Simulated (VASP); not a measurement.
# LaAs (Fm-3m) in VASP: a series of runs

LaAs is run at these levels: r2SCAN; tasks: single point.

All numbers are computed with VASP 6.6.1; they aren't measurements. Logs are shortened: lines on timing, memory, paths and dates and some standing lists are left out, and cuts for length are marked.

## 1. The cell of the first run

Symmetry: Fm-3m, No. 225, cubic system. The conventional cell has a = 6.202 Å, b = 6.202 Å, c = 6.202 Å, α = 90.00°, β = 90.00°, γ = 90.00°. Within 4.1 Å of La (site symmetry m-3m) lie 6 As at 3.10 Å. Within 4.1 Å of As (site symmetry m-3m) lie 6 La at 3.10 Å.

## 2. Single point, r2SCAN

POSCAR reads:

```
LaAs
1.0
    0.0000000000      3.1009185081      3.1009185081
    3.1009185081      0.0000000000      3.1009185081
    3.1009185081      3.1009185081      0.0000000000
La As
1 1
Direct
    0.5000000000      0.5000000000      0.5000000000
    0.0000000000      0.0000000000      0.0000000000
```

INCAR.step1 reads:

```
PREC     = Accurate       # precision mode
ENCUT    = 520            # plane-wave cutoff, eV
ISMEAR   = -1             # smearing method
SIGMA    = 0.15           # smearing width, eV
LREAL    = F              # projectors in reciprocal space
LASPH    = T              # aspherical terms in the spheres
NELM     = 100            # most SCF steps
NBANDS   = 15             # bands
GGA      = PE             # functional
ALGO     = Normal         # electronic algorithm
EDIFF    = 1E-4           # SCF threshold, eV
LWAVE    = T              # write WAVECAR
LCHARG   = F              # write CHGCAR
```

INCAR.step2 reads:

```
PREC     = Accurate       # precision mode
ENCUT    = 520            # plane-wave cutoff, eV
EDIFF    = 1E-6           # SCF threshold, eV
ISMEAR   = -1             # smearing method
SIGMA    = 0.15           # smearing width, eV
LREAL    = F              # projectors in reciprocal space
LASPH    = T              # aspherical terms in the spheres
NELM     = 100            # most SCF steps
ALGO     = Normal         # electronic algorithm
ISIF     = 2              # what is computed and relaxed
LWAVE    = F              # write WAVECAR
LCHARG   = T              # write CHGCAR
METAGGA  = R2SCAN         # meta-GGA
LMIXTAU  = T            
LELF     = T              # ELF
LVHAR    = T            
NBANDS   = 15             # bands
ISTART   = 1
```

KPOINTS reads:

```
regular mesh
0
Gamma
  8 8 8
```

Potentials or basis: VASP PAW PBE potentials, release 64 (La, As).

On the command line:

```bash
> cat potpaw_PBE.64/La/POTCAR potpaw_PBE.64/As/POTCAR > POTCAR
> cp INCAR.step1 INCAR
> mpirun -np 1 vasp_std > vasp.out
> cp INCAR.step2 INCAR
> mpirun -np 1 vasp_std > vasp.out
```

OUTCAR:

```text
PREC = Accurate
   ENCUT = 520
   EDIFF = 1E-6
   ISMEAR = -1
   LREAL = F
   LASPH = T
   NELM = 100
   ISIF = 2
   METAGGA = R2SCAN
   ISTART = 1

 ion  position               nearest neighbor table
   1  0.500  0.500  0.500-   2 3.10   2 3.10   2 3.10   2 3.10   2 3.10   2 3.10
   2  0.000  0.000  0.000-   1 3.10   1 3.10   1 3.10   1 3.10   1 3.10   1 3.10

  LATTYP: Found a face centered cubic cell.
 ALAT       =     6.2018370162

  Lattice vectors:

 A1 = (   0.0000000000,   3.1009185081,   3.1009185081)
 A2 = (   3.1009185081,   0.0000000000,   3.1009185081)
 A3 = (   3.1009185081,   3.1009185081,   0.0000000000)

Analysis of symmetry for initial positions (statically):
=====================================================================
 Subroutine PRICEL returns:
 Original cell was already a primitive cell.

 Routine SETGRP: Setting up the symmetry group for a
 face centered cubic supercell.

 Subroutine GETGRP returns: Found 48 space group operations
 (whereof 48 operations were pure point group operations)
 out of a pool of 48 trial point group operations.

The static configuration has the point symmetry O_h .

Analysis of symmetry for dynamics (positions and initial velocities):
=====================================================================
 Subroutine PRICEL returns:
 Original cell was already a primitive cell.

 Routine SETGRP: Setting up the symmetry group for a
 face centered cubic supercell.

 Subroutine GETGRP returns: Found 48 space group operations
 (whereof 48 operations were pure point group operations)
 out of a pool of 48 trial point group operations.

The dynamic configuration has the point symmetry O_h .

 Subroutine INISYM returns: Found 48 space group operations
 (whereof 48 operations are pure point group operations),
 and found     1 'primitive' translations

----------------------------------------------------------------------------------------

                                     Primitive cell

  volume of cell :      59.6350

  direct lattice vectors                    reciprocal lattice vectors
     0.000000000  3.100918508  3.100918508    -0.161242548  0.161242548  0.161242548
     3.100918508  0.000000000  3.100918508     0.161242548 -0.161242548  0.161242548
     3.100918508  3.100918508  0.000000000     0.161242548  0.161242548 -0.161242548

  length of vectors
     4.385361010  4.385361010  4.385361010     0.279280285  0.279280285  0.279280285

  position of ions in fractional coordinates (direct lattice)
     0.500000000  0.500000000  0.500000000
     0.000000000  0.000000000  0.000000000

  ion indices of the primitive-cell ions
   primitive index   ion index
[... 87 lines left out ...]
   EMIN   =  10.00;   EMAX   =-10.00  energy-range for DOS
   EFERMI =   0.00;   METHOD = LEGACY
   ISMEAR =    -1;   SIGMA  =   0.15  broadening in eV -4-tet -1-fermi 0-gaus
   EFERMI_NEDOS =   21; number of points for ismear=-14 and -15
   IALGO  =     38    algorithm
   IMIX   =      4    mixing-type and parameters
     AMIX     =   0.40;   BMIX     =  1.00
     AMIX_MAG =   1.60;   BMIX_MAG =  1.00
  volume/ion in A,a.u.               =      29.82       201.22
  Fermi-wavevector in a.u.,A,eV,Ry     =   1.055880  1.995323 15.168892  1.114882
  Thomas-Fermi vector in A             =   2.191095
   LORBIT       =      0    0 simple, 1 ext, 2 COOP (PROOUT), +10 PAW based schemes
   METAGGA = R2SCAN    functional components
   LHFCALC =     F    Hartree Fock is set to
   AEXX    =    0.0000 exact exchange contribution
   IVDW    =     0    specifies the selected vdW correction
   LEPSILON=     F    determine dielectric tensor
   LRPA    =     F    only Hartree local field effects (RPA)
 non-spin polarized calculation
  energy-cutoff  :      520.00
  volume of cell :       59.63
 maximum number of plane-waves:      1639
 NGX is ok and might be reduce to    36
   NGX = 17   NGY = 17   NGZ = 17

 number of electron      16.0000000 magnetization

 Free energy of the ion-electron system (eV)
  ---------------------------------------------------
  ext. energy  EPLUGINS =         0.00000000
  ---------------------------------------------------
  free energy    TOTEN  =       -48.15216893 eV

  energy without entropy =      -48.13627753  energy(sigma->0) =      -48.14422323

 E-fermi :   5.9170     XC(G=0):  -9.9856

 val. band max:        5.8766806010   @ k =   0.5000   0.5000   0.0000
 cond. band min:       6.0520575732   @ k =   0.3750   0.3750   0.0000
 fundamental gap:      0.1753769722
 Fermi energy:         5.9169742172

 k-point     1 :       0.0000    0.0000    0.0000
  band No.  band energies     occupation
      1     -27.5384      2.00000
      2     -10.6613      2.00000
      3     -10.6613      2.00000
      4     -10.6613      2.00000
      5      -4.4874      2.00000
      6       5.7996      1.37242
      7       5.7996      1.37242
      8       5.7996      1.37242
      9       7.6479      0.00002
     10       7.6479      0.00002
     11       7.6479      0.00002
     12       8.4505      0.00000
     13       8.4505      0.00000
     14       8.5026      0.00000
[... 401 lines left out ...]
      2     -11.1110      2.00000
      3     -10.8102      2.00000
      4     -10.7351      2.00000
      5      -3.5115      2.00000
      6       3.1900      2.00000
      7       4.2430      1.99997
      8       4.2656      1.99997
      9       8.2162      0.00000
     10       8.3915      0.00000
     11       8.6993      0.00000
     12       8.8229      0.00000
     13       8.8737      0.00000
     14       8.9372      0.00000
     15       8.9851      0.00000

 [... further k-points ...]

------------------------ aborting loop because EDIFF is reached ----------------------------------------

  FORCE on cell =-STRESS in cart. coord.  units (eV):
  Direction    XX          YY          ZZ          XY          YZ          ZX
  --------------------------------------------------------------------------------------
  -------------------------------------------------------------------------------------
  Total       -0.0959650     -0.0959650     -0.0959650     -0.0000000      0.0000000     -0.0000000
  in kB       -2.5782331     -2.5782331     -2.5782331     -0.0000000      0.0000000     -0.0000000
  external PRESSURE =      -2.5782331 kB  Pullay stress =       0.0000000 kB

 VOLUME and BASIS-vectors are now :
 -----------------------------------------------------------------------------
  energy-cutoff  :      520.00
  volume of cell :       59.63
      direct lattice vectors                 reciprocal lattice vectors
     0.000000000  3.100918508  3.100918508    -0.161242548  0.161242548  0.161242548
     3.100918508  0.000000000  3.100918508     0.161242548 -0.161242548  0.161242548
     3.100918508  3.100918508  0.000000000     0.161242548  0.161242548 -0.161242548

 POSITION                                       TOTAL-FORCE (eV/Angst)
 -----------------------------------------------------------------------------------
      3.10092      3.10092      3.10092        -0.000000      0.000000      0.000000
      0.00000      0.00000      0.00000         0.000000     -0.000000     -0.000000
 -----------------------------------------------------------------------------------
    total drift:                                0.000000      0.000000     -0.000000

  FREE ENERGIE OF THE ION-ELECTRON SYSTEM (eV)
  ---------------------------------------------------
  free  energy   TOTEN  =       -48.1521689286 eV

  energy  without entropy=      -48.1362775343  energy(sigma->0) =      -48.14422323
```

OSZICAR.step1:

```text
N       E                     dE             d eps       ncg     rms          rms(c)
DAV:   1     0.124766553164E+03    0.12477E+03   -0.62789E+03   878   0.142E+03
DAV:   2    -0.834928078273E+00   -0.12560E+03   -0.11551E+03  1114   0.202E+02
DAV:   3    -0.121225569472E+02   -0.11288E+02   -0.10980E+02  1194   0.916E+01
DAV:   4    -0.128840032062E+02   -0.76145E+00   -0.75870E+00  1614   0.161E+01
DAV:   5    -0.129031410808E+02   -0.19138E-01   -0.19133E-01  1054   0.254E+00    0.329E+00
DAV:   6    -0.127016447911E+02    0.20150E+00   -0.73910E-01  1487   0.389E+00    0.197E+00
DAV:   7    -0.127024869811E+02   -0.84219E-03   -0.86345E-02  1320   0.193E+00    0.929E-01
DAV:   8    -0.127118447799E+02   -0.93578E-02   -0.28525E-02  1503   0.161E+00    0.217E-01
DAV:   9    -0.127118235628E+02    0.21217E-04   -0.30273E-03  1511   0.586E-01    0.117E-01
DAV:  10    -0.127117650231E+02    0.58540E-04   -0.82184E-05   920   0.859E-02
   1 F= -.12711765E+02 E0= -.12699123E+02  d E =-.252847E-01
```

It took 4.9 min on 1 thread of Intel Xeon 8259CL, shared host; peak memory 0.24 GiB.

What came out:

```
Free energy            : -48.1522 eV
Pressure               : -0.3 GPa
Band gap on the k mesh : 0.08 eV (least direct gap 0.42 eV)
```

Caveat: the smearing spreads over this small gap; semilocal functionals underestimate gaps, and a narrow one can read as zero; the PAW data sets were made with another functional, which shifts forces and pressure a little; spin-orbit coupling is left out, which moves the levels of the heavy elements. A k mesh can miss the band edges.

(Part 1 of 3 ends here.)

The gap in the log of VASP goes by the Fermi energy; the results here count the filled bands.